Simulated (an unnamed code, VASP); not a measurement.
**Te2Mo in two plane-wave programs**

Wanted: the spread between two codes on one cell, functional and k mesh. Of the first pair: The structure shown is the start of the unnamed-code relaxation below; VASP solves that cell, so the two are compared at the walk's first step.

Main program and level: unnamed code; plane waves, with VASP 6.6.1 beside it; LDA.

## (1) Set-up

The structure is hexagonal, space group P6_3/mmc (No. 194). The conventional cell has a = 3.420 Å, b = 3.420 Å, c = 13.355 Å, α = 90.00°, β = 90.00°, γ = 120.00°. Nearest to Mo lie 6 Te at 2.66 Å. Nearest to Te lie 3 Mo at 2.66 Å. Farther neighbours and most contacts between anions are not listed.

## (2) the unnamed code: relaxation, LDA

The unnamed code runs on its PAW soft_1 files.

The two programs are compared at the cell with which this relaxation starts, whose forces are those of its first step.

input.yaml

```yaml
crystal:
  lattice:
    - [3.420079252, 0.0, 0.0]
    - [-1.710039626, 2.9618755152, 0.0]
    - [0.0, 0.0, 13.354861368]
  atoms:
    - { symbol: Mo, position: [0.3333333333, 0.6666666667, 0.25] }
    - { symbol: Mo, position: [0.6666666667, 0.3333333333, 0.75] }
    - { symbol: Te, position: [0.3333333333, 0.6666666667, 0.6161243848] }
    - { symbol: Te, position: [0.6666666667, 0.3333333333, 0.1161243848] }
    - { symbol: Te, position: [0.3333333333, 0.6666666667, 0.8838756152] }
    - { symbol: Te, position: [0.6666666667, 0.3333333333, 0.3838756152] }
kpoints:
  mp_grid: { grid: [9, 9, 2] }
hamiltonian:
  xc: lda
  pseudopotentials: { kind: paw, paw: { folder: soft_1 }, xc_functional: pbe }
scf:
  occupations: { method: gaussian, width: 0.02 }
output:
  forces: true
  stress: true
  eigenvalues: true
relax:
  adjacent_minimum: "off"
  f_tol: 0.001
  max_steps: 60
  cell: { stress_tol: 0.01, fix: [volume] }
```

Launch:

```bash
dft run input.yaml --threads 8 --pin off --max-ram 16384MiB --backend cpu --events-out ev --progress --plain --runs-dir out
```

Numbers of over 12 decimals in the logs are rounded to 6 here.

The program printed:

```text
Engine: dft, aarch64-unknown-linux-gnu
Pseudopotentials: kind: paw
Pseudopotential: Mo, paw, valence charge 14, recommended cutoff 420 eV (normal), soft_1/Mo.paw
Pseudopotential: Te, paw, valence charge 16, recommended cutoff 420 eV (normal), soft_1/Te.paw
Functional definition: SPW92
  exchange = slater_x
  correlation = pw_c
Crystal: 6 atoms, lattice volume = 135.283 Å³
Basis set: ecut = 420 eV, 2625 PW (Γ)
Bands: 56, of which v1, the nominal top of the filled ones, is band 46 counted from 1 (45 counted from 0)
Symmetry: 24 space group operations
Space group: P63/mmc (ITA 194), of the structure as read, at distance tolerance 5.1e-5 Å
k-points: 24 of 162
Non-local potential: Mo, projectors of the file, l = 0: 3, l = 1: 2, l = 2: 2, l = 3: 1
Non-local potential: Te, projectors of the file, l = 0: 2, l = 1: 2, l = 2: 2, l = 3: 1
PAW form: soft (Blöchl's): semilocal exchange-correlation on the pseudo side does not see the compensation charge
PAW frozen core: Mo, regenerated for the run's functional, and the local potential with it (the file was generated under x = pbe(κ = 0.804, μ = 0.219515), c = pbe(β = 0.066725))
PAW frozen core: Te, regenerated for the run's functional, and the local potential with it (the file was generated under x = pbe(κ = 0.804, μ = 0.219515), c = pbe(β = 0.066725))
PAW one-centre angular grid: Mo, 590 points (default); XC on 64 Gauss nodes
PAW one-centre angular grid: Te, 590 points (default); XC on 64 Gauss nodes
Initial density: superposition of atomic densities (chi_scale 0.1, normalization cell, long waves kept (reshape's long-wave potential 0.01 eV rms))
Initial wavefunctions: pseudopotential atomic-orbital guess
Functional: x = slater, c = lda
SCF iter   1: F=—  HF=-36998.028213 eV  |F-HF|=—  |Δ(HF+E_count)|=         —  Δρ=5.50e-2  dr2=5.41e0  ethr=3.10e-3  ⟨swp⟩=7.4  Hψ=5364  notcnv=0
preconditioner: auto → Resta (q_TF=auto, 2.558 Å⁻¹)  ε∞=6.4  [insulator: Δε(μ)=0.564 eV  Ē_g=8.242 eV  σ=0.020 eV  W_gap=1.00  n_scr=52 (ndim 8)  ℏωp=19.2 eV  f_vac=0.000  D(μ)=0.00/eV (n_scr^D=0)  ε∞_Penn≈6.4]
SCF iter   2: F=—  HF=-36996.913187 eV  |F-HF|=—  |Δ(HF+E_count)|=    1.12e0  Δρ=2.93e-2  dr2=1.47e0  ethr=3.10e-3  ⟨swp⟩=2.0  Hψ=1940  notcnv=0  defer=66
SCF iter   3: F=—  HF=-36996.516558 eV  |F-HF|=—  |Δ(HF+E_count)|=   3.97e-1  Δρ=3.71e-3  dr2=1.81e-2  ethr=1.60e-3  ⟨swp⟩=2.4  Hψ=1836  notcnv=0  defer=66
SCF iter   4: F=—  HF=-36996.514169 eV  |F-HF|=—  |Δ(HF+E_count)|=   2.39e-3  Δρ=9.33e-4  dr2=1.83e-3  ethr=1.97e-5  ⟨swp⟩=2.0  Hψ=2155  notcnv=0  defer=66
SCF iter   5: F=—  HF=-36996.513903 eV  |F-HF|=—  |Δ(HF+E_count)|=   2.66e-4  Δρ=2.48e-4  dr2=1.27e-4  ethr=1.99e-6  ⟨swp⟩=2.1  Hψ=1631  notcnv=0  defer=66
SCF iter   6: F=—  HF=-36996.513898 eV  |F-HF|=—  |Δ(HF+E_count)|=   5.22e-6  Δρ=7.92e-5  dr2=1.37e-5  ethr=1.38e-7  ⟨swp⟩=2.1  Hψ=1586  notcnv=0  defer=66
SCF iter   7: F=—  HF=-36996.513896 eV  |F-HF|=—  |Δ(HF+E_count)|=   1.65e-6  Δρ=1.77e-5  dr2=4.42e-7  ethr=1.49e-8  ⟨swp⟩=2.4  Hψ=1700  notcnv=0  defer=66
SCF iter   8: F=-36996.513896 eV  HF=-36996.513896 eV  |F-HF|=3.58e-8  |Δ(HF+E_count)|=   1.07e-9  Δρ=5.24e-6  dr2=4.49e-8  ethr=1.09e-10  ⟨swp⟩=12.7  Hψ=6178  notcnv=0
SCF 1 converged in 8 iterations: F = -36996.513896 eV  dr2 = 4.49e-8
  greatest PAW one-centre occupation: 0.999 electrons in one spin orbital (limit 2), on the Te atom at site 5 (counted from 0), in its partial waves of l = 2
relax step   1: F+E_penalty+E_count = -36996.51389604 eV  Δ(F+E_penalty+E_count) = +0.000e0 eV  max|allowed force component| = 3.068e-1 eV/Å  Δτ_max = 0.0000 Å  P = +4.757 GPa  Ω = 135.283 Å³  fix = [volume]  reactions: volume +4.757 GPa  (8 SCF iters, dr2 threshold 1.00e-7 eV, accepted)
[...]
relax step   6: F+E_penalty+E_count = -36996.52606392 eV  Δ(F+E_penalty+E_count) = -4.471e-7 eV  max|allowed force component| = 8.124e-6 eV/Å  Δτ_max = 0.0001 Å  P = +3.397 GPa  Ω = 135.283 Å³  energy of the carried Pulay correction = -2.156e-17 eV  fix = [volume]  reactions: volume +3.397 GPa  (8 SCF iters, dr2 threshold 2.21e-10 eV, accepted)
[...]
relax step   7: F+E_penalty+E_count = -36996.52605342 eV  Δ(F+E_penalty+E_count) = +1.050e-5 eV  max|allowed force component| = 9.417e-6 eV/Å  Δτ_max = 0.0000 Å  P = +3.397 GPa  Ω = 135.283 Å³  fix = [volume]  reactions: volume +3.397 GPa  stress off target by 4.89e-4 GPa on what of the cell is left free  SCF on the basis re-selected at this cell (its energy is not comparable with the rows above)  (9 SCF iters)
basis re-selected at this cell: Δ(F+E_penalty+E_count) = +1.050e-5 eV, ΔP = -0.000 GPa vs the last step (what re-selecting the basis moved, of the pressure what is left beyond the Pulay correction that the steps carried, after the strain that the cell walked since its last selection, with what the two solves' SCF thresholds leave and, on support functions, any second-order correction that the steps lacked; it is no m [...]
SCF converged after 9 iterations
Free energy (F): -36996.526053 eV
Harris-Foulkes:  -36996.526053 eV  (|F-HF|=7.28e-12)
Internal energy: -36996.526053 eV  (E = F + TS)
E sigma→0 (E₀):  -36996.526053 eV
Fermi energy:    14.431298 eV
--- Per-component energies (eV) ---
  E_band       = -1005.717166
  E_kinetic    = 1551.503507
  E_local      = -7883.707217  (includes V_loc(G=0)·N_el)
  E_nonlocal   = 598.858409
  E_hartree    = 3755.414910
  E_xc         = -843.682362
  E_vxc        = -855.930868  (∫ρ·V_xc dr)
  E_paw        = -24279.806437  (= ΣΔE_a)
  E_vpaw       = -1927.271206  (= ΣTr[D̂ρ^β])
  E_aug_tail   = 0.000389  (compensation charges beyond the density's cutoff)
  E_ewald      = -9898.767452
  E_core_change = 3.660200  (= ΣΔE_core)
  E_smearing   = -0.000000  (= −TS)
  E_closure    = 0.000000  (closes the sum)
  Σ components = -36996.526053   (vs F -36996.526053, Δ=0.00e0)
--- Forces (eV/Å), atoms counted from 1 ---
  atom   1  Mo     0.00000000     0.00000000     0.00000000
  atom   2  Mo    -0.00000000    -0.00000000    -0.00000000
  atom   3  Te     0.00000000     0.00000000    -0.00000942
  atom   4  Te    -0.00000000    -0.00000000    -0.00000942
  atom   5  Te     0.00000000     0.00000000     0.00000942
  atom   6  Te    -0.00000000    -0.00000000     0.00000942
  max |Σ_I F_I| component: 1.16e-17 eV/Å
--- Stress (GPa, compression-positive) ---
        3.396614       0.000000       0.000000
        0.000000       3.396614      -0.000000
        0.000000      -0.000000       3.397347
  P = ⅓ Tr σ = 3.3969 GPa (33.969 kbar)
--- Band table (eV; the first three rows and the last of 24) ---
  k-point 0: bands = [... 42 lower, 13.0485, 13.0485, 14.1039, 14.1260, 17.0879, 17.0879, 17.2811, 17.2811, ... 6 higher]
  k-point 1: bands = [... 42 lower, 13.0172, 13.0172, 14.1224, 14.1224, 17.1313, 17.1313, 17.1313, 17.1313, ... 6 higher]
  k-point 2: bands = [... 42 lower, 12.8191, 12.9742, 13.8801, 14.2068, 16.5285, 16.5562, 16.6857, 16.7767, ... 6 higher]
  k-point 23: bands = [... 42 lower, 11.8356, 11.8356, 13.6891, 13.6891, 15.1539, 15.1539, 15.5210, 15.5210, ... 6 higher]
--- Relaxed structure (6 steps of the walk, 4 accepted, 1 SCFs on fresh bases) ---
  F+E_penalty+E_count = -36996.52605342 eV   max|allowed force component| = 9.417e-6 eV/Å   (the final SCF, on the basis selected at the relaxed cell)
  cell:  # Å, volume = 135.2827 Å³
    - [3.426228, 0, 1.135704202140981e-19]
    - [-1.713114, 2.967200, 0]
    - [4.434742898354723e-19, 0, 13.306971]
  atoms:
    - { symbol: Mo, position: [0.333333, 0.666667, 0.250000] }
    - { symbol: Mo, position: [0.666667, 0.333333, 0.750000] }
    - { symbol: Te, position: [0.333333, 0.666667, 0.614501] }
    - { symbol: Te, position: [0.666667, 0.333333, 0.114501] }
    - { symbol: Te, position: [0.333333, 0.666667, 0.885499] }
    - { symbol: Te, position: [0.666667, 0.333333, 0.385499] }
```

The job ended after 19 s (8 threads of Arm Neoverse N1, shared host; peak memory 0.67 GiB).

The column dr2 measures how far the density is from self-consistency, as an energy; F and HF (Harris–Foulkes) agree once it is small.

## (3) VASP: single point, LDA, start cell, pair 1

The same cell, functional (in two slightly different forms), mesh and smearing now go to VASP, with its own data sets.

Lines of VASP's logs that name or quote its potential files are left out.

INCAR

```
SYSTEM = Te2Mo
PREC = Accurate
ENCUT = 400
EDIFF = 1E-06
NELM = 120
ISMEAR = 0
SIGMA = 0.02
LREAL = .FALSE.
ALGO = Normal
GGA = CA
NBANDS = 32
LASPH = .TRUE.
LORBIT = 11
LWAVE = .FALSE.
LCHARG = .FALSE.
ISIF = 2
GGA_COMPAT = .FALSE.
EFERMI = MIDGAP
KPAR = 2
```

POSCAR

```
Te2Mo
1.0
    3.4200790000      0.0000000000      0.0000000000
   -1.7100400000      2.9618760000      0.0000000000
    0.0000000000      0.0000000000     13.3548610000
Mo Te
2 4
Direct
    0.3333334308      0.6666666667      0.2499999813
    0.6666668616      0.3333333333      0.7500000187
    0.3333334308      0.6666666667      0.6161244209
    0.6666668616      0.3333333333      0.1161243835
    0.3333334308      0.6666666667      0.8838756165
    0.6666668616      0.3333333333      0.3838756540
```

KPOINTS

```
Automatic mesh
0
Gamma
9 9 2
0 0 0
```

The projector-augmented-wave data sets are Mo_sv and Te (LDA family, release 64).

Launch:

```bash
mpirun -np 2 vasp_std
```

The program printed:

```text
[banner, memory and clock lines left out]
running    2 mpi-ranks, on    1 nodes
 distrk:  each k-point on    1 cores,    2 groups
 distr:  one band on    1 cores,    1 groups

 POSCAR found type information on POSCAR MoTe
 POSCAR found :  2 types and       6 ions
 LDA part: xc-table for (Slater(with rela. corr.)+CA(PZ))
 , standard interpolation
 POSCAR, INCAR and KPOINTS ok, starting setup
 FFT: planning ... GRIDC
 FFT: planning ... GRID_SOFT
 FFT: planning ... GRID
 WAVECAR not read
 entering main loop
       N       E                     dE             d eps       ncg     rms          rms(c)
DAV:   1     0.367519682787E+03    0.36752E+03   -0.23973E+04  1792   0.120E+03
DAV:   2    -0.199695389619E+02   -0.38749E+03   -0.37748E+03  1896   0.331E+02
DAV:   3    -0.419518440756E+02   -0.21982E+02   -0.21654E+02  1912   0.664E+01
DAV:   4    -0.424438410024E+02   -0.49200E+00   -0.49079E+00  1832   0.994E+00
DAV:   5    -0.424555255765E+02   -0.11685E-01   -0.11682E-01  1944   0.161E+00    0.256E+01
DAV:   6    -0.415192417497E+02    0.93628E+00   -0.53234E+00  1816   0.132E+01    0.947E+00
DAV:   7    -0.414572894049E+02    0.61952E-01   -0.45825E+00  1664   0.942E+00    0.600E+00
DAV:   8    -0.411597810455E+02    0.29751E+00   -0.12416E+00  1768   0.567E+00    0.308E+00
DAV:   9    -0.411656330832E+02   -0.58520E-02   -0.15374E-01  1968   0.181E+00    0.147E+00
DAV:  10    -0.411578488441E+02    0.77842E-02   -0.50032E-02  1832   0.128E+00    0.390E-01
DAV:  11    -0.411578837479E+02   -0.34904E-04   -0.25019E-03  1840   0.246E-01    0.347E-01
DAV:  12    -0.411578898394E+02   -0.60915E-05   -0.46625E-04  1816   0.935E-02    0.190E-01
DAV:  13    -0.411578179053E+02    0.71934E-04   -0.22580E-04  1944   0.868E-02    0.808E-02
DAV:  14    -0.411578158148E+02    0.20905E-05   -0.12144E-05  1672   0.154E-02    0.484E-02
DAV:  15    -0.411578158939E+02   -0.79094E-07   -0.60783E-07  1080   0.380E-03
   1 F= -.41157816E+02 E0= -.41157816E+02  d E =-.566918E-64
```

Hardware: 2 MPI ranks of Intel Xeon Platinum 8259CL at 2.50GHz (Skylake/Cascade Lake), shared host.

Parts of OUTCAR (step 3):

```text
ion  position               nearest neighbor table
   1  0.333  0.667  0.250-   4 2.66   4 2.66   4 2.66   6 2.66   6 2.66   6 2.66
   2  0.667  0.333  0.750-   3 2.66   5 2.66   3 2.66   5 2.66   3 2.66   5 2.66
   3  0.333  0.667  0.616-   2 2.66   2 2.66   2 2.66   5 3.58   6 3.68   6 3.68   6 3.68
   4  0.667  0.333  0.116-   1 2.66   1 2.66   1 2.66   6 3.58   5 3.68   5 3.68   5 3.68
   5  0.333  0.667  0.884-   2 2.66   2 2.66   2 2.66   3 3.58   4 3.68   4 3.68   4 3.68
   6  0.667  0.333  0.384-   1 2.66   1 2.66   1 2.66   4 3.58   3 3.68   3 3.68   3 3.68

  LATTYP: Found a hexagonal cell.
 ALAT       =     3.4200790000
 C/A-ratio  =     3.9048399174

 Subroutine GETGRP returns: Found 24 space group operations
 (whereof 12 operations were pure point group operations)

The static configuration has the point symmetry D_3d.
 The point group associated with its full space group is D_6h.

 Found     24 irreducible k-points:

   k-points           NKPTS =     24   k-points in BZ     NKDIM =     24   number of bands    NBANDS=     32

   dimension x,y,z NGX =    24 NGY =   24 NGZ =   90
   dimension x,y,z NGXF=    48 NGYF=   48 NGZF=  180

   ENCUT  =  400.0 eV  29.40 Ry    5.42 a.u.   5.58  5.58 21.78*2*pi/ulx,y,z

   NELECT =      52.0000    total number of electrons

 k-points in reciprocal lattice and weights: Automatic mesh
   0.00000000  0.00000000  0.00000000       0.006
   0.11111111  0.00000000  0.00000000       0.037
   0.22222222  0.00000000  0.00000000       0.037
   0.33333333  0.00000000  0.00000000       0.037
   0.44444444  0.00000000  0.00000000       0.037
   0.11111111  0.11111111  0.00000000       0.037
   0.22222222  0.11111111  0.00000000       0.074
   0.33333333  0.11111111  0.00000000       0.074
   0.44444444  0.11111111  0.00000000       0.037
[...]
0.33333333  0.22222222  0.50000000       0.074
   0.33333333  0.33333333  0.50000000       0.012

 average (electrostatic) potential at core
       1 -72.0125       2 -72.0126       3 -85.6123       4 -85.6123       5 -85.6124
       6 -85.6123

 E-fermi :   9.8581

 k-point     1 :       0.0000    0.0000    0.0000
  band No.  band energies     occupation
    ...
     22       8.3581      2.00000
     23       8.4133      2.00000
     24       8.4134      2.00000
     25       9.4621      2.00000
     26       9.5425      2.00000
     27      12.5749      0.00000
     28      12.5749      0.00000
     29      12.7907      0.00000
     30      12.7907      0.00000
     31      12.8069      0.00000
    ...

 k-point     2 :       0.1111    0.0000    0.0000
  band No.  band energies     occupation
    ...
     22       8.1401      2.00000
     23       8.1811      2.00000
     24       8.3541      2.00000
     25       9.3105      2.00000
     26       9.6208      2.00000
     27      12.0116      0.00000
     28      12.0234      0.00000
     29      12.1439      0.00000
     30      12.2488      0.00000
     31      12.3444      0.00000
    ...

 k-point     3 :       0.2222    0.0000    0.0000
  band No.  band energies     occupation
    ...
     22       8.0704      2.00000
     23       8.1690      2.00000
     24       8.1720      2.00000
     25       8.5674      2.00000
     26       8.8849      2.00000
     27      10.8718      0.00000
     28      11.3915      0.00000
     29      11.5497      0.00000
     30      11.5503      0.00000
     31      12.0917      0.00000
    ...

  Total        3.8803917      3.8803935      4.6416709     -0.0000007     -0.0000000      0.0000000
  in kB       45.9561634     45.9561853     54.9721271     -0.0000078     -0.0000000      0.0000000
  external PRESSURE =      48.9614919 kB  Pullay stress =       0.0000000 kB

  energy-cutoff  :      400.00
  volume of cell :      135.28
      direct lattice vectors                 reciprocal lattice vectors
     3.420079000  0.000000000  0.000000000     0.292390907  0.168811978  0.000000000
    -1.710040000  2.961876000  0.000000000     0.000000000  0.337623857  0.000000000
     0.000000000  0.000000000 13.354861000     0.000000000  0.000000000  0.074879102

 POSITION                                       TOTAL-FORCE (eV/Angst)
 -----------------------------------------------------------------------------------
     -0.00000      1.97458      3.33872         0.000000     -0.000000     -0.000000
      1.71004      0.98729     10.01615        -0.000000      0.000000     -0.000000
     -0.00000      1.97458      8.22826         0.000000      0.000000     -0.371215
      1.71004      0.98729      1.55083        -0.000000      0.000000     -0.371215
     -0.00000      1.97458     11.80404         0.000000      0.000000      0.371215
      1.71004      0.98729      5.12661        -0.000000      0.000000      0.371215
 -----------------------------------------------------------------------------------
    total drift:                               -0.001957      0.000395     -0.000814

  FREE ENERGIE OF THE ION-ELECTRON SYSTEM (eV)
  ---------------------------------------------------
  free  energy   TOTEN  =       -41.1578158939 eV

  energy  without entropy=      -41.1578158939  energy(sigma->0) =      -41.15781589

 total charge
# of ion       s       p       d       tot
------------------------------------------
    1        2.272   6.169   4.101  12.541
    2        2.272   6.169   4.101  12.541
    3        1.393   2.014   0.082   3.489
    4        1.393   2.014   0.082   3.489
    5        1.393   2.014   0.082   3.489
    6        1.393   2.014   0.082   3.489
--------------------------------------------------
tot         10.116  20.393   8.528  39.037

[... 3 further parts left out ...]
```

This run has no spin polarisation, so a moment on Mo, if there is one, isn't seen.

## (4) Differences

Known differences besides the potentials themselves: the two LDA forms differ slightly; the data sets hold 92 valence electrons in the unnamed code (on its PAW soft_1 files) and 52 in VASP; the cutoff is 420 eV in the unnamed code and 400 eV in VASP; VASP's log shows a relativistic correction to its local exchange, the unnamed code's none. Total energies have different zeros and are not compared.

Forces (eV/Å; atoms numbered as in POSCAR):

```
atom       unnamed x, y, z          VASP x, y, z
 Mo1   0.000, 0.000, 0.000   0.000, 0.000, 0.000
 Mo2   0.000, 0.000, 0.000   0.000, 0.000, 0.000
 Te3  0.000, 0.000, -0.307  0.000, 0.000, -0.371
 Te4  0.000, 0.000, -0.307  0.000, 0.000, -0.371
 Te5   0.000, 0.000, 0.307   0.000, 0.000, 0.371
 Te6   0.000, 0.000, 0.307   0.000, 0.000, 0.371
```

The forces differ by 30 meV/Å r.m.s., which is 17.4 % of the r.m.s. force of 0.175 eV/Å (both taken over all components).

## (5) the unnamed code: relaxation, LDA

This run makes the geometry at which the two programs are then compared.

The structure compared here is the end of the unnamed-code relaxation.

This is the run of step 2 again, met here at its other cell.

(Part 1 of 2 ends here.)

[Lines on the potential files, build, host, timing and source positions are cut from VASP's logs without a mark.]

[Logs are printed without paths, hosts, clocks, repeated set-up lines and the standing remarks that a program may print on its own settings, such as how far it seeks lower states.]

[Hosts, paths, dates, database ids (printed as entryN), source tags and the programs' standing remarks are cut or masked in the printed files.]

[VASP runs that did not converge can be left out without a line of their own.]
